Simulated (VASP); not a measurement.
# Shielding tensors and field gradients of ZnF2, part 3 of 5

What are the shielding tensors of ZnF2? The cell is of the rutile type, one of the forms listed for this formula. The start is a cell from a database of measured crystal structures.

VASP 6.6.1, plane waves and PAW; the level of theory is named at each step.

So far. Step 2 (Ground state): The cell has a gap of 3.47 eV on this mesh and a pressure of +6.6 GPa, which holds the misfit of the given cell and coordinates with this functional, and any error of cutoff, mesh and data sets.

**3. Shielding tensors (continued)**

Level of this step: chemical shifts by linear response (GIPAW), PBE; plane waves and PAW (Zn, F) (VASP).

Parts of OUTCAR (step 3):

```text
 Found     50 irreducible k-points:

   k-points           NKPTS =     50   k-points in BZ     NKDIM =     50   number of bands    NBANDS=     32

   ENCUT  =  560.0 eV  41.16 Ry    6.42 a.u.   9.08  9.08  6.05*2*pi/ulx,y,z

   NELECT =      52.0000    total number of electrons

  Total        2.7351359      2.7351359      3.0701668      0.0000000      0.0000000      0.0000000
  in kB       63.1736371     63.1736371     70.9118699      0.0000000      0.0000000      0.0000000
  external PRESSURE =      65.7530481 kB  Pullay stress =       0.0000000 kB

  energy-cutoff  :      560.00
  volume of cell :       69.37
      direct lattice vectors                 reciprocal lattice vectors
     4.704800000  0.000000000  0.000000000     0.212548886  0.000000000  0.000000000
     0.000000000  4.704800000  0.000000000     0.000000000  0.212548886  0.000000000
     0.000000000  0.000000000  3.133800000     0.000000000  0.000000000  0.319101410

 POSITION                                       TOTAL-FORCE (eV/Angst)
 -----------------------------------------------------------------------------------
      2.35240      2.35240      1.56690         0.000000      0.000000      0.000000
      0.00000      0.00000      0.00000         0.000000      0.000000      0.000000
      3.77513      0.92967      1.56690         0.010159     -0.010159     -0.000000
      3.28207      3.28207      0.00000        -0.010159     -0.010159     -0.000000
      0.92967      3.77513      1.56690        -0.010159      0.010159      0.000000
      1.42273      1.42273      0.00000         0.010159      0.010159      0.000000
 -----------------------------------------------------------------------------------
    total drift:                               -0.000000      0.000000      0.000000

 Electric field gradients after diagonalization (V/A^2)
 (convention: |V_zz| > |V_xx| > |V_yy|)
----------------------------------------------------------------------
 ion       V_xx      V_yy      V_zz     asymmetry (V_yy - V_xx)/ V_zz
----------------------------------------------------------------------
   1     -12.184   -11.030    23.214       0.050
   2     -12.184   -11.030    23.214       0.050
   3      64.481    25.402   -89.884       0.435
   4      64.481    25.402   -89.884       0.435
   5      64.481    25.402   -89.884       0.435
   6      64.481    25.402   -89.884       0.435
----------------------------------------------------------------------

  ORBITAL MAGNETIC SUSCEPTIBILITY, excluding core contribution
 -------------------------------------------------------------
  Approximate magnetic susceptibility, pGv (10^-6 cm^3/mole)
     1        -36.875322          0.000000          0.000000
     2          0.000000        -36.875322          0.000000
     3          0.000000          0.000000        -36.263796
 -------------------------------------------------------------
  Approximate magnetic susceptibility, vGv (10^-6 cm^3/mole)
     1        -38.008379         -0.000000          0.000000
     2         -0.000000        -38.008379          0.000000
     3          0.000000          0.000000        -37.366827

  CSA tensor (J. Mason, Solid State Nucl. Magn. Reson. 2, 285 (1993))
  for chemical shielding  (including the isotropic core contribution)

  BDIR labels direction of applied magnetic field (i.e. B0)
  For BDIR==1, B0 along x-axis, etc.
  Induced field listed along cartesian directions for each BDIR
 ------------------------------------------------------------------------------------------
                 EXCLUDING G=0 CONTRIBUTION              INCLUDING G=0 CONTRIBUTION
 ------------------------------------------------------------------------------------------
  ion  BDIR            X           Y           Z                X           Y           Z
          (   iso_shield        span        skew ) (   iso_shield        span        skew )
 ------------------------------------------------------------------------------------------
    1     1    1799.8414    -18.3119      0.0000        1808.9035    -18.3119      0.0000
          2     -18.3119   1799.8414      0.0000         -18.3119   1808.9035      0.0000
          3       0.0000      0.0000   1863.1609           0.0000      0.0000   1872.1003
          (    1820.9479     81.6314      0.1027 ) (    1829.9691     81.5088      0.1014 )

    2     1    1799.8414     18.3119      0.0000        1808.9035     18.3119      0.0000
          2      18.3119   1799.8414      0.0000          18.3119   1808.9035      0.0000
          3       0.0000      0.0000   1863.1609           0.0000      0.0000   1872.1003
          (    1820.9479     81.6314      0.1027 ) (    1829.9691     81.5088      0.1014 )

    3     1     342.9623    -26.6751      0.0000         352.0243    -26.6751      0.0000
          2     -26.6751    342.9623     -0.0000         -26.6751    352.0243     -0.0000
          3       0.0000      0.0000    347.5199           0.0000      0.0000    356.4593
          (     344.4815     53.3502     -0.1709 ) (     353.5027     53.3502     -0.1663 )

    4     1     342.9623     26.6751      0.0000         352.0243     26.6751      0.0000
          2      26.6751    342.9623     -0.0000          26.6751    352.0243     -0.0000
          3       0.0000      0.0000    347.5199           0.0000      0.0000    356.4593
          (     344.4815     53.3502     -0.1709 ) (     353.5027     53.3502     -0.1663 )

    5     1     342.9623    -26.6751      0.0000         352.0243    -26.6751      0.0000
          2     -26.6751    342.9623     -0.0000         -26.6751    352.0243     -0.0000
          3       0.0000     -0.0000    347.5199           0.0000     -0.0000    356.4593
          (     344.4815     53.3502     -0.1709 ) (     353.5027     53.3502     -0.1663 )

    6     1     342.9623     26.6751      0.0000         352.0243     26.6751      0.0000
          2      26.6751    342.9623      0.0000          26.6751    352.0243      0.0000
          3      -0.0000      0.0000    347.5199          -0.0000      0.0000    356.4593
          (     344.4815     53.3502     -0.1709 ) (     353.5027     53.3502     -0.1663 )
 ------------------------------------------------------------------------------------------

[... 5 parts as in an earlier step ...]

[... 2 further parts left out ...]
```

This step gave:

| Property | Result |
| --- | --- |
| free energy (TOTEN) | -23.16 eV |
| Fermi energy | -1.063 eV |
| pressure | 6.575 GPa |
| gap on the k-mesh | 3.475 eV |
| least direct gap on the k-mesh | 3.475 eV |

Valence and core; the G = 0 term is that of a spherical sample. NMR shielding, by row:

| atom | isotropic shielding (ppm) | span (ppm) | skew | isotropic shielding without the G = 0 term (ppm) |
| --- | --- | --- | --- | --- |
| Zn1 | 1830 | 81.51 | 0.1014 | 1821 |
| Zn2 | 1830 | 81.51 | 0.1014 | 1821 |
| F3 | 353.5 | 53.35 | -0.1663 | 344.5 |
| F4 | 353.5 | 53.35 | -0.1663 | 344.5 |
| F5 | 353.5 | 53.35 | -0.1663 | 344.5 |
| F6 | 353.5 | 53.35 | -0.1663 | 344.5 |

Electric field gradients, by row:

| atom | Vxx (V/Å²) | Vyy (V/Å²) | Vzz (V/Å²) | asymmetry |
| --- | --- | --- | --- | --- |
| Zn1 | -12.18 | -11.03 | 23.21 | 0.05 |
| Zn2 | -12.18 | -11.03 | 23.21 | 0.05 |
| F3 | 64.48 | 25.4 | -89.88 | 0.435 |
| F4 | 64.48 | 25.4 | -89.88 | 0.435 |
| F5 | 64.48 | 25.4 | -89.88 | 0.435 |
| F6 | 64.48 | 25.4 | -89.88 | 0.435 |

Measured cost of this study's runs, whether or not they are used above (VASP, ZnF2, 6 atoms), all on 2 MPI ranks of Intel Xeon Platinum 8259CL at 2.50GHz (Skylake/Cascade Lake), shared host:

| run | level | k-mesh | cutoff | wall time |
| --- | --- | --- | --- | --- |
| SCF | PBE | 4×4×6 | 520 eV | 31 s |
| NMR shieldings and field gradients | PBE | 6×6×8 | 560 eV | 19 min |
| NMR shieldings and field gradients | LDA | 6×6×8 | 560 eV | 20 min |

(Continued in part 4 of 5.)

[Lines on the potential files, build, host, timing and source positions are cut from VASP's logs without a mark.]

[Logs are printed without paths, hosts, clocks, repeated set-up lines and the standing remarks that a program may print on its own settings, such as how far it seeks lower states.]

[Hosts, paths, dates, database ids (printed as entryN), source tags and the programs' standing remarks are cut or masked in the printed files.]
